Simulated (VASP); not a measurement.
# Tl in VASP: electric field gradients with PBE

Aim: the electric field gradients of Tl with PBE.

All numbers are computed with VASP 6.6.1; they aren't measurements. Logs are shortened: lines on timing, memory, paths and dates and some standing lists are left out, and cuts for length are marked.

## (1) The structure

The cell holds a slab with vacuum, 8 atoms: a = 3.456 Å, b = 5.525 Å, c = 25.977 Å, α = 90.00°, β = 90.00°, γ = 90.00°.

The slab is cut from a database's or a generator's crystal, which needn't be the stable form of the element.

## (2) Electric field gradients, PBE

INCAR

```
SYSTEM = Tl
PREC = Accurate ; ENCUT = 520
EDIFF = 1E-8 ; ISMEAR = -1
SIGMA = 0.05 ; LREAL = .FALSE.
LASPH = .TRUE. ; NELM = 100
ALGO = Normal ; ISIF = 2
LWAVE = .FALSE. ; LCHARG = .FALSE.
GGA = PE ; LEFG = .TRUE.
NBANDS = 62 ; KPAR = 4
```

KPOINTS

```
Automatic mesh
0
G
  12 8 1
  0 0 0
```

POSCAR

```
Tl
1.0
    3.4560000000      0.0000000000      0.0000000000
    0.0000000000      5.5250000000      0.0000000000
    0.0000000000      0.0000000000     25.9766126516
Tl
8
Direct
    0.7500000000      0.2500000000      0.7008708234
    0.2500000000      0.7500000000      0.6605841274
    0.2500000000      0.2500000000      0.5816513347
    0.7500000000      0.7500000000      0.5384061340
    0.7500000000      0.2500000000      0.4615938660
    0.2500000000      0.7500000000      0.4231877320
    0.2500000000      0.2500000000      0.3412950582
    0.7500000000      0.7500000000      0.3033032082
```

Potentials or basis: VASP PAW PBE potentials, release 64 (Tl_d).

The run is started by

```console
> cat potpaw_PBE.64/Tl_d/POTCAR > POTCAR
> mpirun -np 4 vasp_std > vasp.out
```

OUTCAR:

```text
SYSTEM = Tl
   PREC = Accurate
   ENCUT = 520
   EDIFF = 1E-8
   ISMEAR = -1
   LREAL = .FALSE.
   LASPH = .TRUE.
   NELM = 100
   ISIF = 2
   GGA = PE

 ion  position               nearest neighbor table
   1  0.750  0.250  0.701-   2 3.42   2 3.42   2 3.42   2 3.42   3 3.55   3 3.55
   2  0.250  0.750  0.661-   1 3.42   1 3.42   1 3.42   1 3.42   3 3.44   3 3.44   4 3.61   4 3.61

   3  0.250  0.250  0.582-   2 3.44   2 3.44   4 3.45   4 3.45   4 3.45   4 3.45   1 3.55   1 3.55
                             5 3.57   5 3.57
   4  0.750  0.750  0.538-   5 3.41   5 3.41   3 3.45   3 3.45   3 3.45   3 3.45   6 3.46   6 3.46
                             2 3.61   2 3.61
   5  0.750  0.250  0.462-   6 3.41   6 3.41   6 3.41   6 3.41   4 3.41   4 3.41   3 3.57   3 3.57
                             7 3.57   7 3.57
   6  0.250  0.750  0.423-   5 3.41   5 3.41   5 3.41   5 3.41   4 3.46   4 3.46   7 3.49   7 3.49
                             8 3.56   8 3.56
   7  0.250  0.250  0.341-   8 3.40   8 3.40   8 3.40   8 3.40   6 3.49   6 3.49   5 3.57   5 3.57

   8  0.750  0.750  0.303-   7 3.40   7 3.40   7 3.40   7 3.40   6 3.56   6 3.56

  LATTYP: Found a simple orthorhombic cell.
 ALAT       =     3.4560000000
 B/A-ratio  =     1.5986689815
 C/A-ratio  =     7.5163809756

  Lattice vectors:

 A1 = (   3.4560000000,   0.0000000000,   0.0000000000)
 A2 = (   0.0000000000,   5.5250000000,   0.0000000000)
 A3 = (   0.0000000000,   0.0000000000,  25.9766126516)

Analysis of symmetry for initial positions (statically):
=====================================================================
 Subroutine PRICEL returns:
 Original cell was already a primitive cell.

 Routine SETGRP: Setting up the symmetry group for a
 simple orthorhombic supercell.

 Subroutine GETGRP returns: Found  4 space group operations
 (whereof  1 operations were pure point group operations)
 out of a pool of  8 trial point group operations.

The static configuration has the point symmetry C_1 .
 The point group associated with its full space group is C_2v.

Analysis of symmetry for dynamics (positions and initial velocities):
=====================================================================
 Subroutine PRICEL returns:
 Original cell was already a primitive cell.

 Routine SETGRP: Setting up the symmetry group for a
 simple orthorhombic supercell.

 Subroutine GETGRP returns: Found  4 space group operations
 (whereof  1 operations were pure point group operations)
 out of a pool of  8 trial point group operations.

The dynamic configuration has the point symmetry C_1 .
 The point group associated with its full space group is C_2v.

 Subroutine INISYM returns: Found  4 space group operations
 (whereof  1 operations are pure point group operations),
 and found     1 'primitive' translations

----------------------------------------------------------------------------------------

                                     Primitive cell

  volume of cell :     496.0078

  direct lattice vectors                    reciprocal lattice vectors
     3.456000000  0.000000000  0.000000000     0.289351852  0.000000000  0.000000000
     0.000000000  5.525000000  0.000000000     0.000000000  0.180995475  0.000000000
     0.000000000  0.000000000 25.976612652     0.000000000  0.000000000  0.038496166

  length of vectors
     3.456000000  5.525000000 25.976612652     0.289351852  0.180995475  0.038496166

  position of ions in fractional coordinates (direct lattice)
     0.750000000  0.250000000  0.700870823
     0.250000000  0.750000000  0.660584127
     0.250000000  0.250000000  0.581651335
     0.750000000  0.750000000  0.538406134
     0.750000000  0.250000000  0.461593866
     0.250000000  0.750000000  0.423187732
     0.250000000  0.250000000  0.341295058
     0.750000000  0.750000000  0.303303208

  ion indices of the primitive-cell ions
   primitive index   ion index
                 1           1
                 2           2
                 3           3
                 4           4
                 5           5
                 6           6
                 7           7
                 8           8

----------------------------------------------------------------------------------------

 KPOINTS: Automatic mesh

Automatic generation of k-mesh.
 Grid dimensions read from file:
 generate k-points for:   12    8    1

 Generating k-lattice:

  Cartesian coordinates                     Fractional coordinates (reciprocal lattice)
     0.024112654  0.000000000  0.000000000     0.083333333  0.000000000  0.000000000
     0.000000000  0.022624434  0.000000000     0.000000000  0.125000000  0.000000000
     0.000000000  0.000000000  0.038496166     0.000000000  0.000000000  1.000000000

  Length of vectors
     0.024112654  0.022624434  0.038496166

  Shift w.r.t. Gamma in fractional coordinates (k-lattice)
     0.000000000  0.000000000  0.000000000

 Subroutine IBZKPT returns following result:
 ===========================================

 Found     35 irreducible k-points:

 Following reciprocal coordinates:
            Coordinates               Weight
  0.000000  0.000000  0.000000      1.000000
  0.083333  0.000000  0.000000      2.000000
  0.166667  0.000000  0.000000      2.000000
  0.250000  0.000000  0.000000      2.000000
  0.333333  0.000000  0.000000      2.000000
  0.416667  0.000000  0.000000      2.000000
[... 16 lines left out ...]
  0.083333  0.375000  0.000000      4.000000
  0.166667  0.375000  0.000000      4.000000
 [... further k-points ...]
   k-points           NKPTS =     35   k-points in BZ     NKDIM =     35   number of bands    NBANDS=     62
   number of dos      NEDOS =    301   number of ions     NIONS =      8
   total plane-waves  NPLWV = 230496
   dimension x,y,z NGX =    28 NGY =   42 NGZ =  196
   dimension x,y,z NGXF=    56 NGYF=   84 NGZF=  392
   ions per type =               8
   NGX,Y,Z   is equivalent  to a cutoff of  13.47, 12.64, 12.54 a.u.
   NGXF,Y,Z  is equivalent  to a cutoff of  26.94, 25.28, 25.09 a.u.
 SYSTEM =  Tl
   PREC   = accura    normal or accurate (medium, high low for compatibility)
   ISTART =      0    job   : 0-new  1-cont  2-samecut
   ICHARG =      2    charge: 1-file 2-atom 10-const
   ISPIN  =      1    spin polarized calculation?
   LNONCOLLINEAR =      F non collinear calculations
   LSORBIT =      F    spin-orbit coupling
   LASPH  =      T    aspherical Exc in radial PAW
   ENCUT  =  520.0 eV  38.22 Ry    6.18 a.u.   6.43 10.27 48.30*2*pi/ulx,y,z
   NELM   =    100;   NELMIN=  2; NELMDL= -5     # of ELM steps
   EDIFF  = 0.1E-07   stopping-criterion for ELM
   LREAL  =      F    real-space projection
   EDIFFG = 0.1E-06   stopping-criterion for IOM
   NSW    =      0    number of steps for IOM
   IBRION =     -1    ionic relax: 0-MD 1-quasi-New 2-CG
   NFREE  =      0    steps in history (QN), initial steepest desc. (CG)
   ISIF   =      2    stress and relaxation
   ISYM   =      2    0-nonsym 1-usesym 2-fastsym
   POTIM  = 0.5000    time-step for ionic-motion
   TEBEG  =    0.0;   TEEND  =   0.0 temperature during run
   PSTRESS=    0.0 pullay stress
   NELECT =     104.0000    total number of electrons
   NUPDOWN=      -1.0000    fix difference up-down
   EMIN   =  10.00;   EMAX   =-10.00  energy-range for DOS
   EFERMI =   0.00;   METHOD = LEGACY
   ISMEAR =    -1;   SIGMA  =   0.05  broadening in eV -4-tet -1-fermi 0-gaus
   EFERMI_NEDOS =   21; number of points for ismear=-14 and -15
   IALGO  =     38    algorithm
   IMIX   =      4    mixing-type and parameters
     AMIX     =   0.40;   BMIX     =  1.00
     AMIX_MAG =   1.60;   BMIX_MAG =  1.00
  volume/ion in A,a.u.               =      62.00       418.40
  Fermi-wavevector in a.u.,A,eV,Ry     =   0.972575  1.837900 12.869780  0.945902
  Thomas-Fermi vector in A             =   2.102885
   LORBIT       =      0    0 simple, 1 ext, 2 COOP (PROOUT), +10 PAW based schemes
   GGA     = PE    functional components
   LHFCALC =     F    Hartree Fock is set to
   AEXX    =    0.0000 exact exchange contribution
   IVDW    =     0    specifies the selected vdW correction
   LEPSILON=     F    determine dielectric tensor
   LRPA    =     F    only Hartree local field effects (RPA)
 non-spin polarized calculation
  energy-cutoff  :      520.00
  volume of cell :      496.01
 maximum number of plane-waves:     13424
 NGX is ok and might be reduce to    28
   NGX = 13   NGY = 21   NGZ = 97

 number of electron     104.0000005 magnetization

 Free energy of the ion-electron system (eV)
  ---------------------------------------------------
  ext. energy  EPLUGINS =         0.00000000
  ---------------------------------------------------
  free energy    TOTEN  =       -17.17045463 eV

  energy without entropy =      -17.13547729  energy(sigma->0) =      -17.15296596

 E-fermi :   1.1949     XC(G=0):  -5.3664

 val. band max:        1.1880281739   @ k =   0.1667   0.3750   0.0000
 cond. band min:       1.1952540403   @ k =   0.0000   0.5000   0.0000
 fundamental gap:      0.0072258664
 Fermi energy:         1.1949390429

 k-point     1 :       0.0000    0.0000    0.0000
  band No.  band energies     occupation
      1     -10.7183      2.00000
      2     -10.6985      2.00000
      3     -10.6256      2.00000
      4     -10.5714      2.00000
      5     -10.5207      2.00000
      6     -10.5092      2.00000
[... 1549 lines left out ...]
     61       5.2858      0.00000
     62       5.3769      0.00000

 [... further k-points ...]
[... 5 lines left out ...]
  --------------------------------------------------------------------------------------
  -------------------------------------------------------------------------------------
  Total        1.2535849      1.4347193      0.8794415      0.0000000      0.0000000      0.0000000
  in kB        4.0492613      4.6343518      2.8407238      0.0000000      0.0000000      0.0000000
  external PRESSURE =       3.8414456 kB  Pullay stress =       0.0000000 kB

 VOLUME and BASIS-vectors are now :
 -----------------------------------------------------------------------------
  energy-cutoff  :      520.00
  volume of cell :      496.01
      direct lattice vectors                 reciprocal lattice vectors
     3.456000000  0.000000000  0.000000000     0.289351852  0.000000000  0.000000000
     0.000000000  5.525000000  0.000000000     0.000000000  0.180995475  0.000000000
     0.000000000  0.000000000 25.976612652     0.000000000  0.000000000  0.038496166

 POSITION                                       TOTAL-FORCE (eV/Angst)
 -----------------------------------------------------------------------------------
      2.59200      1.38125     18.20625         0.000000      0.000000     -0.001623
      0.86400      4.14375     17.15974         0.000000      0.000000      0.066613
      0.86400      1.38125     15.10933         0.000000      0.000000      0.000306
      2.59200      4.14375     13.98597         0.000000      0.000000      0.178288
      2.59200      1.38125     11.99065         0.000000      0.000000     -0.031108
      0.86400      4.14375     10.99298         0.000000      0.000000     -0.161095
      0.86400      1.38125      8.86569         0.000000      0.000000     -0.064741
      2.59200      4.14375      7.87879         0.000000      0.000000      0.013361
 -----------------------------------------------------------------------------------
    total drift:                                0.000000     -0.000000      0.000466

  FREE ENERGIE OF THE ION-ELECTRON SYSTEM (eV)
  ---------------------------------------------------
  free  energy   TOTEN  =       -17.1704546344 eV

  energy  without entropy=      -17.1354772884  energy(sigma->0) =      -17.15296596

 Electric field gradients (V/A^2)
---------------------------------------------------------------------
 ion       V_xx      V_yy      V_zz      V_xy      V_xz      V_yz
---------------------------------------------------------------------
   1    -135.253   -31.757   167.011     0.000    -0.000    -0.000
   2     -55.666   -93.948   149.613    -0.000    -0.000     0.000
   3      13.767    18.748   -32.515     0.000    -0.000     0.000
   4       3.003    -4.203     1.200     0.000     0.000    -0.000
   5      -1.058   -18.642    19.700     0.000    -0.000    -0.000
   6      14.097    18.381   -32.478    -0.000     0.000    -0.000
   7     -64.090   -85.881   149.971     0.000    -0.000    -0.000
   8    -133.701   -45.869   179.570    -0.000    -0.000    -0.000
---------------------------------------------------------------------

 Electric field gradients after diagonalization (V/A^2)
 (convention: |V_zz| > |V_xx| > |V_yy|)
----------------------------------------------------------------------
 ion       V_xx      V_yy      V_zz     asymmetry (V_yy - V_xx)/ V_zz
----------------------------------------------------------------------
   1    -135.253   -31.757   167.011       0.620
   2     -93.948   -55.666   149.613       0.256
   3      18.748    13.767   -32.515       0.153
   4       3.003     1.200    -4.203       0.429
   5     -18.642    -1.058    19.700       0.893
   6      18.381    14.097   -32.478       0.132
   7     -85.881   -64.090   149.971       0.145
   8    -133.701   -45.869   179.570       0.489
----------------------------------------------------------------------

           NMR quadrupolar parameters

 Cq : quadrupolar parameter    Cq=e*Q*V_zz/h
 eta: asymmetry parameters     (V_yy - V_xx)/ V_zz
 Q  : nuclear electric quadrupole moment in mb (millibarn)
----------------------------------------------------------------------
 ion       Cq(MHz)       eta       Q (mb)
----------------------------------------------------------------------
   1       0.404       0.620       1.000
   2       0.362       0.256       1.000
   3      -0.079       0.153       1.000
   4      -0.010       0.429       1.000
   5       0.048       0.893       1.000
   6      -0.079       0.132       1.000
   7       0.363       0.145       1.000
   8       0.434       0.489       1.000
----------------------------------------------------------------------
```

It took 6.4 min on 4 MPI ranks of AMD EPYC 9R45 (Zen 5), shared host; peak memory 0.98 GiB.

Results:

* Free energy: -17.1705 eV
* Largest force: 0.178 eV/Å
* Band gap on the k mesh: none (metal or under the smearing width)

Forces in eV/Å, atoms in the order of the input:
```
Tl   0.000  0.000 -0.002
Tl   0.000  0.000  0.067
Tl   0.000  0.000  0.000
Tl   0.000  0.000  0.178
Tl   0.000  0.000 -0.031
Tl   0.000  0.000 -0.161
Tl   0.000  0.000 -0.065
Tl   0.000  0.000  0.013
```

Levels at points of the mesh, in eV from the Fermi level:
```tsv
k point	band 49	band 50	band 51	band 52	band 53	band 54	band 55	band 56
(0.00, 0.00, 0.00)	-2.44	-1.72	-0.73	-0.73	-0.43	0.54	0.93	1.56
(0.50, 0.00, 0.00)	-0.71	-0.68	-0.35	-0.28	0.32	0.67	0.78	0.92
(0.00, 0.50, 0.00)	-1.66	-1.65	0.00	0.01	1.94	1.94	3.31	3.32
(0.50, 0.50, 0.00)	-1.87	-1.85	-1.84	-1.81	-1.04	-1.03	-1.00	-0.94
```

Electric field gradients, principal values (V/Å²):
```tsv
atom	Vxx	Vyy	Vzz
1 Tl	-31.757	-135.253	167.011
2 Tl	-55.666	-93.948	149.613
3 Tl	13.767	18.748	-32.515
4 Tl	1.200	3.003	-4.203
5 Tl	-1.058	-18.642	19.700
6 Tl	14.097	18.381	-32.478
7 Tl	-64.090	-85.881	149.971
8 Tl	-45.869	-133.701	179.570
```
